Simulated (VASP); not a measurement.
# Cu2Sb in VASP: single point with PBEsol

Aim: the single point of Cu2Sb with PBEsol.

Program: VASP 6.6.1. These are calculated values, not measurements. Logs are shortened: lines on timing, memory, paths and dates and some standing lists are left out, and cuts for length are marked.

### Step 1. The cell of the first run

The cell holds a slab with vacuum, 12 atoms: a = 3.958 Å, b = 3.958 Å, c = 24.697 Å, α = 90.00°, β = 90.00°, γ = 90.00°.

### Step 2. Single point, PBEsol ((0 0 1) slab, atoms relaxed)

File INCAR:

```
SYSTEM = Cu2Sb
PREC = Accurate ; ENCUT = 520
EDIFF = 1E-6 ; ISMEAR = 0
SIGMA = 0.1 ; LREAL = .False.
LASPH = .True. ; NELM = 100
ALGO = Fast ; ISIF = 2
LWAVE = .False. ; LCHARG = .True.
LDIPOL = .True. ; IDIPOL = 3
DIPOL = 0.5 0.5 0.500 ; GGA = PS
LELF = .True. ; LVHAR = .True.
LVACPOTAV = .True. ; NBANDS = 66
```

File KPOINTS:

```
Automatic mesh
0
Gamma
  9 9 1
  0 0 0
```

File POSCAR:

```
Cu2Sb
1.0
    3.9576212566      0.0000000000      0.0000000000
    0.0000000000      3.9576212566      0.0000000000
    0.0000000000      0.0000000000     24.6974828292
Sb Cu
4 8
Direct
    0.0000000000      0.5000000000      0.2994521217
    0.5000000000      0.0000000000      0.4517739994
    0.0000000000      0.5000000000      0.5482260046
    0.5000000000      0.0000000000      0.7005478728
    0.5000000000      0.0000000000      0.3162196521
    0.0000000000      0.0000000000      0.3772044776
    0.5000000000      0.5000000000      0.3772044776
    0.0000000000      0.5000000000      0.4409967260
    0.5000000000      0.0000000000      0.5590032745
    0.0000000000      0.0000000000      0.6227955228
    0.5000000000      0.5000000000      0.6227955228
    0.0000000000      0.5000000000      0.6837803482
```

Potentials or basis: VASP PAW PBE potentials, release 64 (Sb, Cu).

Command:

```console
$ cat potpaw_PBE.64/Sb/POTCAR potpaw_PBE.64/Cu/POTCAR > POTCAR
$ mpirun -np 1 vasp_std > vasp.out
```

OUTCAR:

```text
SYSTEM = Cu2Sb
   PREC = Accurate
   ENCUT = 520
   EDIFF = 1E-6
   ISMEAR = 0
   LREAL = .False.
   LASPH = .True.
   NELM = 100
   ISIF = 2
   GGA = PS

 ion  position               nearest neighbor table
   1  0.000  0.500  0.299-   6 2.76   7 2.76   6 2.76   7 2.76   5 2.83   5 2.83   5 2.83   5 2.83

   2  0.500  0.000  0.452-   9 2.65   7 2.70   6 2.70   7 2.70   6 2.70   8 2.81   8 2.81   8 2.81
                             8 2.81   3 3.68   3 3.68   3 3.68   3 3.68
   3  0.000  0.500  0.548-   8 2.65  10 2.70  11 2.70  10 2.70  11 2.70   9 2.81   9 2.81   9 2.81
                             9 2.81   2 3.68   2 3.68   2 3.68   2 3.68
   4  0.500  0.000  0.701-  10 2.76  11 2.76  11 2.76  10 2.76  12 2.83  12 2.83  12 2.83  12 2.83

   5  0.500  0.000  0.316-   6 2.49   7 2.49   7 2.49   6 2.49   1 2.83   1 2.83   1 2.83   1 2.83

   6  0.000  0.000  0.377-   5 2.49   5 2.49   8 2.53   8 2.53   2 2.70   2 2.70   1 2.76   1 2.76
[... 9 lines left out ...]
  11  0.500  0.500  0.623-  12 2.49  12 2.49   9 2.53   9 2.53   3 2.70   3 2.70   4 2.76   4 2.76

  12  0.000  0.500  0.684-  10 2.49  11 2.49  10 2.49  11 2.49   4 2.83   4 2.83   4 2.83   4 2.83

  LATTYP: Found a simple tetragonal cell.
 ALAT       =     3.9576212566
 C/A-ratio  =     6.2404867035

  Lattice vectors:

 A1 = (   3.9576212566,   0.0000000000,   0.0000000000)
 A2 = (   0.0000000000,   3.9576212566,   0.0000000000)
 A3 = (   0.0000000000,   0.0000000000,  24.6974828292)

Analysis of symmetry for initial positions (statically):
=====================================================================
 Subroutine PRICEL returns:
 Original cell was already a primitive cell.

 Routine SETGRP: Setting up the symmetry group for a
 simple tetragonal supercell.

 Subroutine GETGRP returns: Found 16 space group operations
 (whereof  8 operations were pure point group operations)
 out of a pool of 16 trial point group operations.

The static configuration has the point symmetry D_2d.
 The point group associated with its full space group is D_4h.

Analysis of symmetry for dynamics (positions and initial velocities):
=====================================================================
 Subroutine PRICEL returns:
 Original cell was already a primitive cell.

 Routine SETGRP: Setting up the symmetry group for a
 simple tetragonal supercell.

 Subroutine GETGRP returns: Found 16 space group operations
 (whereof  8 operations were pure point group operations)
 out of a pool of 16 trial point group operations.

The dynamic configuration has the point symmetry D_2d.
 The point group associated with its full space group is D_4h.

 Subroutine INISYM returns: Found 16 space group operations
 (whereof  8 operations are pure point group operations),
 and found     1 'primitive' translations

----------------------------------------------------------------------------------------

                                     Primitive cell

  volume of cell :     386.8309

  direct lattice vectors                    reciprocal lattice vectors
     3.957621257  0.000000000  0.000000000     0.252677034  0.000000000  0.000000000
     0.000000000  3.957621257  0.000000000     0.000000000  0.252677034  0.000000000
     0.000000000  0.000000000 24.697482829     0.000000000  0.000000000  0.040489956

  length of vectors
     3.957621257  3.957621257 24.697482829     0.252677034  0.252677034  0.040489956

  position of ions in fractional coordinates (direct lattice)
     0.000000000  0.500000000  0.299452122
     0.500000000  0.000000000  0.451773999
     0.000000000  0.500000000  0.548226005
     0.500000000  0.000000000  0.700547873
     0.500000000  0.000000000  0.316219652
     0.000000000  0.000000000  0.377204478
     0.500000000  0.500000000  0.377204478
     0.000000000  0.500000000  0.440996726
     0.500000000  0.000000000  0.559003275
     0.000000000  0.000000000  0.622795523
     0.500000000  0.500000000  0.622795523
     0.000000000  0.500000000  0.683780348

  ion indices of the primitive-cell ions
   primitive index   ion index
                 1           1
                 2           2
                 3           3
                 4           4
                 5           5
                 6           6
[... 28 lines left out ...]
 Subroutine IBZKPT returns following result:
 ===========================================

 Found     15 irreducible k-points:

 Following reciprocal coordinates:
            Coordinates               Weight
  0.000000  0.000000  0.000000      1.000000
  0.111111  0.000000  0.000000      4.000000
  0.222222  0.000000  0.000000      4.000000
  0.333333  0.000000  0.000000      4.000000
  0.444444  0.000000  0.000000      4.000000
  0.111111  0.111111  0.000000      4.000000
  0.222222  0.111111  0.000000      8.000000
  0.333333  0.111111  0.000000      8.000000
  0.444444  0.111111  0.000000      8.000000
  0.222222  0.222222  0.000000      4.000000
  0.333333  0.222222  0.000000      8.000000
  0.444444  0.222222  0.000000      8.000000
  0.333333  0.333333  0.000000      4.000000
  0.444444  0.333333  0.000000      8.000000
  0.444444  0.444444  0.000000      4.000000
   k-points           NKPTS =     15   k-points in BZ     NKDIM =     15   number of bands    NBANDS=     66
   number of dos      NEDOS =    301   number of ions     NIONS =     12
   total plane-waves  NPLWV = 172800
   dimension x,y,z NGX =    30 NGY =   30 NGZ =  192
   dimension x,y,z NGXF=    60 NGYF=   60 NGZF=  384
   ions per type =               4   8
   NGX,Y,Z   is equivalent  to a cutoff of  12.60, 12.60, 12.92 a.u.
   NGXF,Y,Z  is equivalent  to a cutoff of  25.20, 25.20, 25.85 a.u.
 SYSTEM =  Cu2Sb
   PREC   = accura    normal or accurate (medium, high low for compatibility)
   ISTART =      0    job   : 0-new  1-cont  2-samecut
   ICHARG =      2    charge: 1-file 2-atom 10-const
   ISPIN  =      1    spin polarized calculation?
   LNONCOLLINEAR =      F non collinear calculations
   LSORBIT =      F    spin-orbit coupling
   LASPH  =      T    aspherical Exc in radial PAW
   ENCUT  =  520.0 eV  38.22 Ry    6.18 a.u.   7.36  7.36 45.92*2*pi/ulx,y,z
   NELM   =    100;   NELMIN=  2; NELMDL= -5     # of ELM steps
   EDIFF  = 0.1E-05   stopping-criterion for ELM
   LREAL  =      F    real-space projection
   EDIFFG = 0.1E-04   stopping-criterion for IOM
   NSW    =      0    number of steps for IOM
   IBRION =     -1    ionic relax: 0-MD 1-quasi-New 2-CG
   NFREE  =      0    steps in history (QN), initial steepest desc. (CG)
   ISIF   =      2    stress and relaxation
   ISYM   =      2    0-nonsym 1-usesym 2-fastsym
   POTIM  = 0.5000    time-step for ionic-motion
   TEBEG  =    0.0;   TEEND  =   0.0 temperature during run
   PSTRESS=    0.0 pullay stress
   NELECT =     108.0000    total number of electrons
   NUPDOWN=      -1.0000    fix difference up-down
   EMIN   =  10.00;   EMAX   =-10.00  energy-range for DOS
   EFERMI =   0.00;   METHOD = LEGACY
   ISMEAR =     0;   SIGMA  =   0.10  broadening in eV -4-tet -1-fermi 0-gaus
   EFERMI_NEDOS =   21; number of points for ismear=-14 and -15
   IALGO  =     68    algorithm
   IMIX   =      4    mixing-type and parameters
     AMIX     =   0.40;   BMIX     =  1.00
     AMIX_MAG =   1.60;   BMIX_MAG =  1.00
  volume/ion in A,a.u.               =      32.24       217.54
  Fermi-wavevector in a.u.,A,eV,Ry     =   1.069980  2.021969 15.576731  1.144857
  Thomas-Fermi vector in A             =   2.205676
   LORBIT       =      0    0 simple, 1 ext, 2 COOP (PROOUT), +10 PAW based schemes
   GGA     = PS    functional components
   LHFCALC =     F    Hartree Fock is set to
   AEXX    =    0.0000 exact exchange contribution
   IVDW    =     0    specifies the selected vdW correction
   LEPSILON=     F    determine dielectric tensor
   LRPA    =     F    only Hartree local field effects (RPA)
 non-spin polarized calculation
 RMM-DIIS sequential band-by-band and
 Gauss-broadening in eV      SIGMA  =   0.10
  energy-cutoff  :      520.00
  volume of cell :      386.83
 maximum number of plane-waves:     10523
 NGX is ok and might be reduce to    30
   NGX = 15   NGY = 15   NGZ = 91

 dipolmoment           0.000000      0.000000     -0.000000 electrons x Angstroem

 number of electron     108.0000178 magnetization

 dipolmoment           0.000000      0.000000      0.000000 electrons x Angstroem

 Free energy of the ion-electron system (eV)
  ---------------------------------------------------
  ext. energy  EPLUGINS =         0.00000000
  ---------------------------------------------------
  free energy    TOTEN  =       -51.54094416 eV

  energy without entropy =      -51.50720160  energy(sigma->0) =      -51.52407288

 E-fermi :   1.9456     XC(G=0):  -6.4662

 val. band max:        1.9359369390   @ k =   0.3333   0.0000   0.0000
 cond. band min:       2.0029296380   @ k =   0.4444   0.0000   0.0000
 fundamental gap:      0.0669926990
 Fermi energy:         1.9456465433

 k-point     1 :       0.0000    0.0000    0.0000
  band No.  band energies     occupation
      1     -10.1857      2.00000
      2      -9.4064      2.00000
      3      -8.7432      2.00000
      4      -8.1442      2.00000
      5      -4.3386      2.00000
      6      -3.5018      2.00000
[... 1024 lines left out ...]
     65       5.7897      0.00000
     66       6.4644      0.00000

------------------------ aborting loop because EDIFF is reached ----------------------------------------

  FORCE on cell =-STRESS in cart. coord.  units (eV):
  Direction    XX          YY          ZZ          XY          YZ          ZX
  --------------------------------------------------------------------------------------
  -------------------------------------------------------------------------------------
  Total       -3.9362196     -3.9362196      0.4014321      0.0000000      0.0000000      0.0000000
  in kB      -16.3030458    -16.3030458      1.6626525      0.0000000      0.0000000      0.0000000
  external PRESSURE =     -10.3144797 kB  Pullay stress =       0.0000000 kB

 VOLUME and BASIS-vectors are now :
 -----------------------------------------------------------------------------
  energy-cutoff  :      520.00
  volume of cell :      386.83
      direct lattice vectors                 reciprocal lattice vectors
     3.957621257  0.000000000  0.000000000     0.252677034  0.000000000  0.000000000
     0.000000000  3.957621257  0.000000000     0.000000000  0.252677034  0.000000000
     0.000000000  0.000000000 24.697482829     0.000000000  0.000000000  0.040489956

 POSITION                                       TOTAL-FORCE (eV/Angst)
 -----------------------------------------------------------------------------------
      0.00000      1.97881      7.39571         0.000000      0.000000     -0.019922
      1.97881      0.00000     11.15768         0.000000     -0.000000      0.027800
      0.00000      1.97881     13.53980         0.000000     -0.000000     -0.027800
      1.97881      0.00000     17.30177         0.000000     -0.000000      0.019922
      1.97881      0.00000      7.80983         0.000000     -0.000000     -0.035962
      0.00000      0.00000      9.31600         0.000000     -0.000000     -0.004665
      1.97881      1.97881      9.31600         0.000000     -0.000000     -0.004665
      0.00000      1.97881     10.89151        -0.000000     -0.000000      0.013492
      1.97881      0.00000     13.80597         0.000000      0.000000     -0.013492
      0.00000      0.00000     15.38148         0.000000      0.000000      0.004665
      1.97881      1.97881     15.38148         0.000000     -0.000000      0.004665
      0.00000      1.97881     16.88765         0.000000      0.000000      0.035962
 -----------------------------------------------------------------------------------
    total drift:                                0.000000      0.000000     -0.000003

  FREE ENERGIE OF THE ION-ELECTRON SYSTEM (eV)
  ---------------------------------------------------
  free  energy   TOTEN  =       -51.5409441613 eV

  energy  without entropy=      -51.5072015979  energy(sigma->0) =      -51.52407288

 vacuum level on the upper side and lower side of the slab         6.571         6.571
```

Run time: 15 min. Hardware: 1 thread of Intel Xeon Platinum 8488C (Sapphire Rapids), shared host; peak memory 0.59 GiB.

Results:

```
Free energy                     : -51.5409 eV
Largest force                   : 0.036 eV/Å
Band gap on the k mesh          : none (metal or under the smearing width)
Work function of the upper face : 4.63 eV
Work function of the lower face : 4.63 eV
```

Forces on the atoms (eV/Å):
```
Sb   0.000  0.000 -0.020
Sb   0.000  0.000  0.028
Sb   0.000  0.000 -0.028
Sb   0.000  0.000  0.020
Cu   0.000  0.000 -0.036
Cu   0.000  0.000 -0.005
Cu   0.000  0.000 -0.005
Cu   0.000  0.000  0.013
Cu   0.000  0.000 -0.013
Cu   0.000  0.000  0.005
Cu   0.000  0.000  0.005
Cu   0.000  0.000  0.036
```

Caveat: the PAW data sets were made with another functional, which shifts forces and pressure a little.
